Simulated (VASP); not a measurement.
# SrSnP (P4/nmm) in VASP: single point with PBEsol

Aim: the single point of SrSnP with PBEsol.

All numbers are computed with VASP 6.6.1; they aren't measurements. Logs are shortened: lines on timing, memory, paths and dates and some standing lists are left out, and cuts for length are marked.

**1. The cell of the first run**

The structure is tetragonal, space group P4/nmm (No. 129). The conventional cell has a = 4.321 Å, b = 4.321 Å, c = 8.888 Å, α = 90.00°, β = 90.00°, γ = 90.00°. Sr (site symmetry 4mm) has 5 P at 3.01 to 3.06 Å and 5 Sn at 3.42 to 3.94 Å within 4.0 Å. Within 3.2 Å of Sn (site symmetry 4mm) lie 1 P at 2.46 Å and 4 Sn at 3.19 Å. Within 3.2 Å of P (site symmetry 4mm) lie 1 Sn at 2.46 Å and 5 Sr at 3.01 to 3.06 Å.

**2. Single point, PBEsol**

Contents of INCAR:

```
SYSTEM = SrSnP
PREC = Accurate
ENCUT = 500
EDIFF = 1E-6
ISMEAR = 1
SIGMA = 0.2
LREAL = .FALSE.
LASPH = .TRUE.
NELM = 120
ALGO = Normal
ISIF = 2
LWAVE = .FALSE.
LCHARG = .FALSE.
GGA = PS
NBANDS = 38
GGA_COMPAT = .FALSE.
```

Contents of KPOINTS:

```
regular mesh
0
G
  8 8 4
  0 0 0
```

Contents of POSCAR:

```
SrSnP
1.0
    4.3210260425      0.0000000000      0.0000000000
    0.0000000000      4.3210260425      0.0000000000
    0.0000000000      0.0000000000      8.8877936238
Sr Sn P
2 2 2
Direct
    0.0000000000      0.5000000000      0.6675576275
    0.5000000000      0.0000000000      0.3324423725
    0.5000000000      0.0000000000      0.9479249061
    0.0000000000      0.5000000000      0.0520750939
    0.0000000000      0.5000000000      0.3287592823
    0.5000000000      0.0000000000      0.6712407177
```

Potentials or basis: VASP PAW PBE potentials, release 64 (Sr_sv, Sn_d, P).

On the command line:

```sh
$ cat potpaw_PBE.64/Sr_sv/POTCAR potpaw_PBE.64/Sn_d/POTCAR potpaw_PBE.64/P/POTCAR > POTCAR
$ mpirun -np 1 vasp_std > vasp.out
```

OUTCAR:

```text
SYSTEM = SrSnP
   PREC = Accurate
   ENCUT = 500
   EDIFF = 1E-6
   ISMEAR = 1
   LREAL = .FALSE.
   LASPH = .TRUE.
   NELM = 120
   ISIF = 2
   GGA = PS

 ion  position               nearest neighbor table
   1  0.000  0.500  0.668-   5 3.01   6 3.06   6 3.06   6 3.06   6 3.06   4 3.42   3 3.94   3 3.94
                             3 3.94   3 3.94   2 4.27   2 4.27   2 4.27   2 4.27
   2  0.500  0.000  0.332-   6 3.01   5 3.06   5 3.06   5 3.06   5 3.06   3 3.42   4 3.94   4 3.94
                             4 3.94   4 3.94   1 4.27   1 4.27   1 4.27   1 4.27
   3  0.500  0.000  0.948-   6 2.46   4 3.19   4 3.19   4 3.19   4 3.19   2 3.42   1 3.94   1 3.94
                             1 3.94   1 3.94
   4  0.000  0.500  0.052-   5 2.46   3 3.19   3 3.19   3 3.19   3 3.19   1 3.42   2 3.94   2 3.94
                             2 3.94   2 3.94
   5  0.000  0.500  0.329-   4 2.46   1 3.01   2 3.06   2 3.06   2 3.06   2 3.06
   6  0.500  0.000  0.671-   3 2.46   2 3.01   1 3.06   1 3.06   1 3.06   1 3.06

  LATTYP: Found a simple tetragonal cell.
 ALAT       =     4.3210260425
 C/A-ratio  =     2.0568711080

  Lattice vectors:

 A1 = (   4.3210260425,   0.0000000000,   0.0000000000)
 A2 = (   0.0000000000,   4.3210260425,   0.0000000000)
 A3 = (   0.0000000000,   0.0000000000,   8.8877936238)

Analysis of symmetry for initial positions (statically):
=====================================================================
 Subroutine PRICEL returns:
 Original cell was already a primitive cell.

 Routine SETGRP: Setting up the symmetry group for a
 simple tetragonal supercell.

 Subroutine GETGRP returns: Found 16 space group operations
 (whereof  8 operations were pure point group operations)
 out of a pool of 16 trial point group operations.

The static configuration has the point symmetry D_2d.
 The point group associated with its full space group is D_4h.

Analysis of symmetry for dynamics (positions and initial velocities):
=====================================================================
 Subroutine PRICEL returns:
 Original cell was already a primitive cell.

 Routine SETGRP: Setting up the symmetry group for a
 simple tetragonal supercell.

 Subroutine GETGRP returns: Found 16 space group operations
 (whereof  8 operations were pure point group operations)
 out of a pool of 16 trial point group operations.

The dynamic configuration has the point symmetry D_2d.
 The point group associated with its full space group is D_4h.

 Subroutine INISYM returns: Found 16 space group operations
 (whereof  8 operations are pure point group operations),
 and found     1 'primitive' translations

[... 107 lines left out ...]
   NFREE  =      0    steps in history (QN), initial steepest desc. (CG)
   ISIF   =      2    stress and relaxation
   ISYM   =      2    0-nonsym 1-usesym 2-fastsym
   POTIM  = 0.5000    time-step for ionic-motion
   TEBEG  =    0.0;   TEEND  =   0.0 temperature during run
   PSTRESS=    0.0 pullay stress
   NELECT =      58.0000    total number of electrons
   NUPDOWN=      -1.0000    fix difference up-down
   EMIN   =  10.00;   EMAX   =-10.00  energy-range for DOS
   EFERMI =   0.00;   METHOD = LEGACY
   ISMEAR =     1;   SIGMA  =   0.20  broadening in eV -4-tet -1-fermi 0-gaus
   EFERMI_NEDOS =   21; number of points for ismear=-14 and -15
   IALGO  =     38    algorithm
   IMIX   =      4    mixing-type and parameters
     AMIX     =   0.40;   BMIX     =  1.00
     AMIX_MAG =   1.60;   BMIX_MAG =  1.00
  volume/ion in A,a.u.               =      27.66       186.64
  Fermi-wavevector in a.u.,A,eV,Ry     =   1.153174  2.179183 18.093174  1.329811
  Thomas-Fermi vector in A             =   2.289820
   LORBIT       =      0    0 simple, 1 ext, 2 COOP (PROOUT), +10 PAW based schemes
   GGA     = PS    functional components
   LHFCALC =     F    Hartree Fock is set to
   AEXX    =    0.0000 exact exchange contribution
   IVDW    =     0    specifies the selected vdW correction
   LEPSILON=     F    determine dielectric tensor
   LRPA    =     F    only Hartree local field effects (RPA)
 non-spin polarized calculation
 Methfessel and Paxton  Order N= 1 SIGMA  =   0.20
  energy-cutoff  :      500.00
  volume of cell :      165.95
 maximum number of plane-waves:      4232
 NGX is ok and might be reduce to    32
   NGX = 15   NGY = 15   NGZ = 33

 number of electron      58.0000010 magnetization

 Free energy of the ion-electron system (eV)
  ---------------------------------------------------
  ext. energy  EPLUGINS =         0.00000000
  ---------------------------------------------------
  free energy    TOTEN  =       -28.28509838 eV

  energy without entropy =      -28.28511377  energy(sigma->0) =      -28.28510351

 E-fermi :   4.6899     XC(G=0):  -9.5466

 val. band max:        4.6897464237   @ k =   0.1250   0.0000   0.0000
 cond. band min:       4.6919534152   @ k =   0.1250   0.0000   0.0000
 fundamental gap:      0.0022069916
 Fermi energy:         4.6899232644

 k-point     1 :       0.0000    0.0000    0.0000
  band No.  band energies     occupation
      1     -30.0279      2.00000
      2     -30.0160      2.00000
      3     -16.8444      2.00000
      4     -16.7708      2.00000
      5     -16.7112      2.00000
      6     -16.6724      2.00000
[... 973 lines left out ...]
     37       9.6304      0.00000
     38       9.6305      0.00000

 [... further k-points ...]

------------------------ aborting loop because EDIFF is reached ----------------------------------------

  FORCE on cell =-STRESS in cart. coord.  units (eV):
  Direction    XX          YY          ZZ          XY          YZ          ZX
  --------------------------------------------------------------------------------------
  -------------------------------------------------------------------------------------
  Total        0.1065333      0.1065333      0.0189781      0.0000000      0.0000000      0.0000000
  in kB        1.0285568      1.0285568      0.1832292      0.0000000      0.0000000      0.0000000
  external PRESSURE =       0.7467809 kB  Pullay stress =       0.0000000 kB

 VOLUME and BASIS-vectors are now :
 -----------------------------------------------------------------------------
  energy-cutoff  :      500.00
  volume of cell :      165.95
      direct lattice vectors                 reciprocal lattice vectors
     4.321026042  0.000000000  0.000000000     0.231426515  0.000000000  0.000000000
     0.000000000  4.321026042  0.000000000     0.000000000  0.231426515  0.000000000
     0.000000000  0.000000000  8.887793624     0.000000000  0.000000000  0.112513864

 POSITION                                       TOTAL-FORCE (eV/Angst)
 -----------------------------------------------------------------------------------
      0.00000      2.16051      5.93311        -0.000000      0.000000      0.008468
      2.16051      0.00000      2.95468         0.000000      0.000000     -0.008468
      2.16051      0.00000      8.42496         0.000000      0.000000     -0.008040
      0.00000      2.16051      0.46283        -0.000000      0.000000      0.008040
      0.00000      2.16051      2.92194        -0.000000      0.000000     -0.015216
      2.16051      0.00000      5.96585        -0.000000      0.000000      0.015216
 -----------------------------------------------------------------------------------
    total drift:                                0.000000      0.000000      0.000000

  FREE ENERGIE OF THE ION-ELECTRON SYSTEM (eV)
  ---------------------------------------------------
  free  energy   TOTEN  =       -28.2850983750 eV

  energy  without entropy=      -28.2851137656  energy(sigma->0) =      -28.28510351
```

OSZICAR:

```text
N       E                     dE             d eps       ncg     rms          rms(c)
DAV:   1     0.565007648644E+03    0.56501E+03   -0.26504E+04  3482   0.171E+03
DAV:   2     0.508437180214E+02   -0.51416E+03   -0.49720E+03  3490   0.484E+02
DAV:   3    -0.253328838091E+02   -0.76177E+02   -0.74252E+02  4716   0.165E+02
DAV:   4    -0.296493111068E+02   -0.43164E+01   -0.42898E+01  4728   0.376E+01
DAV:   5    -0.298668932015E+02   -0.21758E+00   -0.21734E+00  6052   0.700E+00    0.275E+01
DAV:   6    -0.282803321847E+02    0.15866E+01   -0.42053E+00  4836   0.973E+00    0.168E+01
DAV:   7    -0.283307492226E+02   -0.50417E-01   -0.16967E+00  4136   0.482E+00    0.325E+00
DAV:   8    -0.282858833135E+02    0.44866E-01   -0.44887E-01  4348   0.273E+00    0.108E+00
DAV:   9    -0.282851836457E+02    0.69967E-03   -0.72176E-02  4156   0.102E+00    0.333E-01
DAV:  10    -0.282849749604E+02    0.20869E-03   -0.67141E-03  4890   0.390E-01    0.160E-01
DAV:  11    -0.282850945817E+02   -0.11962E-03   -0.98325E-04  4182   0.137E-01    0.579E-02
DAV:  12    -0.282850944658E+02    0.11589E-06   -0.15221E-04  5122   0.586E-02    0.329E-02
DAV:  13    -0.282850989881E+02   -0.45223E-05   -0.33311E-05  3698   0.233E-02    0.695E-03
DAV:  14    -0.282850983750E+02    0.61306E-06   -0.47656E-06  3348   0.115E-02
   1 F= -.28285098E+02 E0= -.28285104E+02  d E =0.153906E-04
```

Run time: 3.3 min. Hardware: 1 thread of Intel Xeon 8481C, shared host; peak memory 0.41 GiB.

Results:

* Free energy: -28.2851 eV
* Pressure: 0.1 GPa
* Largest force: 0.015 eV/Å
* Band gap on the k mesh: zero (bands 29 and 30 overlap by 3.02 eV)

Forces on the atoms (eV/Å):
```
Sr   0.000  0.000  0.008
Sr   0.000  0.000 -0.008
Sn   0.000  0.000 -0.008
Sn   0.000  0.000  0.008
P    0.000  0.000 -0.015
P    0.000  0.000  0.015
```

Caveat: the PAW data sets were made with another functional, which shifts forces and pressure a little; spin-orbit coupling is left out, which moves the levels of the heavy elements.
